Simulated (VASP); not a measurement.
# K3LuSi2O7 (P1) in VASP: further runs, part 2 of 2

VASP 6.6.1. Earlier steps stand in the parts before.

## Step 4: Single point, PBEsol

INCAR reads:

```
SYSTEM = K3LuSi2O7
PREC = Accurate
ENCUT = 520
EDIFF = 1E-7
ISMEAR = -1
SIGMA = 0.05
LREAL = Auto
LASPH = .True.
NELM = 80
ALGO = Normal
ISIF = 2
LWAVE = .False.
LCHARG = .False.
GGA = PS
NBANDS = 121
```

KPOINTS reads:

```
regular mesh
0
Gamma
  2 2 1
  0 0 0
```

POSCAR reads:

```
K3LuSi2O7
1.0
    5.8228070000      0.0000000000      0.0000000000
   -2.9114040000      5.0426990000      0.0000000000
    0.0000000000      0.0000000000     14.2048720000
K Lu Si O
6 2 4 14
Direct
    0.3656253705      0.6446944384      0.3998064889
    0.6408131503      0.3679775454      0.5921067082
    0.3105832490      0.6270054984      0.0879557380
    0.5928935826      0.3307355843      0.8744957364
    0.0170296291     -0.0702203324      0.2449793282
    0.0061007790      0.0395423165      0.7567826025
   -0.0034410283     -0.0222698202      0.5193288613
   -0.0053573290     -0.0189581016      0.0046885322
    0.3485070651      0.6627006688      0.8726301793
    0.3022027100      0.6581594499      0.6358522625
    0.6658175268      0.3266901316      0.3762300709
    0.6968523723      0.3241518084      0.1320532843
    0.3948637365      0.1320721304      0.0904760001
    0.1528907624      0.3443195797      0.6319099531
    0.8003940536      0.1721300439      0.4225662857
    0.5701249134      0.8409782142      0.5792449239
    0.8170045188      0.6703156385      0.4106759991
    0.6365638382      0.8157536272      0.9135527585
    0.1596930244      0.3178060003      0.9121095917
    0.8774309824      0.6442978254      0.0975299179
    0.8768414242      0.1863287894      0.1009512793
    0.0801132054      0.7725426404      0.6217796260
    0.3523303006      0.6700380094      0.7461524469
    0.3533551017      0.1728439473      0.4251639860
    0.1440459356      0.7719477209      0.9056329406
    0.7307425178      0.4085907170      0.2579678296
```

Potentials or basis: VASP PAW PBE potentials, release 64 (K_sv, Lu, Si, O).

Command:

```bash
cat potpaw_PBE.64/K_sv/POTCAR potpaw_PBE.64/Lu/POTCAR potpaw_PBE.64/Si/POTCAR potpaw_PBE.64/O/POTCAR > POTCAR
mpirun -np 1 vasp_std > vasp.out
```

OUTCAR:

```text
SYSTEM = K3LuSi2O7
   PREC = Accurate
   ENCUT = 520
   EDIFF = 1E-7
   ISMEAR = -1
   LREAL = Auto
   LASPH = .True.
   NELM = 80
   ISIF = 2
   GGA = PS

 ion  position               nearest neighbor table
   1  0.366  0.645  0.400-  17 2.56  24 2.74  16 2.80  15 2.86  11 3.14  10 3.38  11 3.46   7 3.61
                             7 3.77
   2  0.641  0.368  0.592-  22 2.50  24 2.80  14 2.83  11 3.09  10 3.23   7 3.26  10 3.40   7 3.43

   3  0.311  0.627  0.088-  21 2.55  20 2.58  13 2.73   9 3.07  12 3.16   8 3.47   8 3.58   8 3.65
                             5 3.74
   4  0.593  0.331  0.874-  19 2.54  18 2.76   9 2.92   6 3.40   9 3.41   8 3.55   8 3.79
[... 719 lines left out ...]
  in kB      -34.5075785    -41.6539228    -39.4005101     -3.4133658      6.7794387     10.5286361
  external PRESSURE =     -38.5206705 kB  Pullay stress =       0.0000000 kB

 VOLUME and BASIS-vectors are now :
 -----------------------------------------------------------------------------
  energy-cutoff  :      520.00
  volume of cell :      417.09
      direct lattice vectors                 reciprocal lattice vectors
     5.822807000  0.000000000  0.000000000     0.171738476  0.099153268  0.000000000
    -2.911404000  5.042699000  0.000000000     0.000000000  0.198306502  0.000000000
     0.000000000  0.000000000 14.204872000     0.000000000  0.000000000  0.070398382

 POSITION                                       TOTAL-FORCE (eV/Angst)
 -----------------------------------------------------------------------------------
      0.25200      3.25100      5.67920        -0.541569      0.255373      0.255240
      2.66000      1.85560      8.41080         0.203314     -0.790650     -0.039903
     -0.01700      3.16180      1.24940         0.434545      0.334550     -0.093694
      2.48940      1.66780     12.42210         1.257699     -0.266767      0.415677
     -2.60780      4.68860      3.47990        -0.143139      0.437882      0.594249
     -0.07960      0.19940     10.75000        -0.246633     -0.816631      0.647248
[... 18 lines left out ...]
     -1.40870      3.89270     12.86440         1.181250      0.364947     -0.424509
      3.06540      2.06040      3.66440        -0.562228     -2.199519     -0.901919
 -----------------------------------------------------------------------------------
    total drift:                                0.020122     -0.008803      0.004882

  FREE ENERGIE OF THE ION-ELECTRON SYSTEM (eV)
  ---------------------------------------------------
  free  energy   TOTEN  =      -178.9791636938 eV

  energy  without entropy=     -178.9791636937  energy(sigma->0) =     -178.97916369
```

OSZICAR:

```text
N       E                     dE             d eps       ncg     rms          rms(c)
DAV:   1     0.245364147700E+04    0.24536E+04   -0.88599E+04  1651   0.371E+03
DAV:   2     0.385041939587E+03   -0.20686E+04   -0.18792E+04  1545   0.946E+02
DAV:   3    -0.132705541277E+03   -0.51775E+03   -0.49580E+03  1376   0.290E+02
[... 13 lines left out ...]
DAV:  17    -0.178979160955E+03   -0.14910E-04   -0.92489E-05  1432   0.492E-02    0.107E-02
DAV:  18    -0.178979162128E+03   -0.11721E-05   -0.20283E-05  1416   0.367E-02    0.516E-03
DAV:  19    -0.178979163332E+03   -0.12045E-05   -0.63842E-06  1384   0.337E-02    0.293E-03
DAV:  20    -0.178979163571E+03   -0.23916E-06   -0.35393E-06  1528   0.186E-02    0.261E-03
DAV:  21    -0.178979163677E+03   -0.10541E-06   -0.18260E-06  1136   0.666E-03    0.129E-03
DAV:  22    -0.178979163694E+03   -0.17120E-07   -0.16936E-07   848   0.937E-03
   1 F= -.17897916E+03 E0= -.17897916E+03  d E =-.361843E-10
```

stdout:

```text
POSCAR found type information on POSCAR K LuSiO
 POSCAR found :  4 types and      26 ions
 scaLAPACK will be used
 -----------------------------------------------------------------------------
|                                                                             |
|                                                                             |
|     You enforced a specific xc type in the INCAR file but a different       |
|     I HOPE YOU KNOW WHAT YOU ARE DOING!                                     |
|                                                                             |
 -----------------------------------------------------------------------------

 LDA part: xc-table for (Slater+PW92), standard interpolation
 POSCAR, INCAR and KPOINTS ok, starting setup
 FFT: planning ... GRIDC
 FFT: planning ... GRID_SOFT
 FFT: planning ... GRID
 WAVECAR not read
 entering main loop
```

Wall time 36 min (1 thread of Intel Xeon 8259CL, shared host); peak memory 0.64 GiB.

What came out:

```yaml
Free_energy: -178.9792 eV
Pressure: -3.9 GPa
Largest_force: 6.531 eV/Å
Band_gap_on_the_k_mesh: 3.05 eV
```

Forces on the atoms (eV/Å):
```
K   -0.542  0.255  0.255
K    0.203 -0.791 -0.040
K    0.435  0.335 -0.094
K    1.258 -0.267  0.416
K   -0.143  0.438  0.594
K   -0.247 -0.817  0.647
Lu  -1.600  1.019 -1.703
Lu   0.840 -0.177 -0.432
Si  -4.818 -2.672 -1.568
Si  -2.515  1.127 -0.467
Si  -0.839  2.358  1.304
Si   0.708  0.923  0.176
O    0.048  1.172  0.735
O    0.192 -2.256 -3.211
O    0.914  0.337 -0.535
O    1.056 -0.091 -0.306
O    0.491 -2.564  0.160
O    1.268  0.359  0.446
O    0.882  3.204 -1.261
O   -1.133 -1.819  0.096
O   -0.960 -0.078  1.159
O    1.898 -0.263 -0.084
O    1.241  1.253  6.288
O    0.745  0.846 -1.251
O    1.181  0.365 -0.425
O   -0.562 -2.200 -0.902
```

Levels at points of the mesh, in eV from the valence-band top:
```tsv
k point	band 98	band 99	band 100	band 101	band 102	band 103	band 104	band 105	band 106	band 107
(0.00, 0.00, 0.00)	-0.52	-0.37	-0.24	-0.20	0.00	3.05	3.99	4.94	5.45	5.60
(0.50, 0.00, 0.00)	-0.60	-0.49	-0.40	-0.31	-0.23	4.43	4.77	5.31	5.69	5.84
(0.00, 0.50, 0.00)	-0.76	-0.65	-0.58	-0.33	-0.10	4.40	4.66	4.83	5.44	5.67
(0.50, 0.50, 0.00)	-0.72	-0.66	-0.50	-0.38	-0.22	4.49	4.90	5.02	5.47	5.81
```

Caveat: the k points lie up to 0.62 Å⁻¹ apart; the atoms stand as in a frame of molecular dynamics; the PAW data sets were made with another functional, which shifts forces and pressure a little; spin-orbit coupling is left out, which moves the levels of the heavy elements.

## Step 5: Summary

| cell | gap on the mesh (eV) | pressure (GPa) | largest force (eV/Å) |
| --- | --- | --- | --- |
| as given, atomic positions A | 2.63 | -1.8 | 5.67 |
| as given, atomic positions B | 2.90 | -2.6 | 8.02 |
| as given, atomic positions C | 3.05 | -3.9 | 6.53 |

Alike in all rows: task single point; level PBEsol; potentials or basis VASP PAW PBE potentials, release 64 (K_sv, Lu, Si, O); no spin polarisation; k mesh 2 × 2 × 1; cutoff (eV) 520; smearing fermi-dirac 0.05 eV.

Caveats: all runs use coarse meshes; the atoms stand as in a frame of molecular dynamics; the PAW data sets were made with another functional, which shifts forces and pressure a little; spin-orbit coupling is left out, which moves the levels of the heavy elements.

Absolute energies hang on the potentials; compare differences alone.
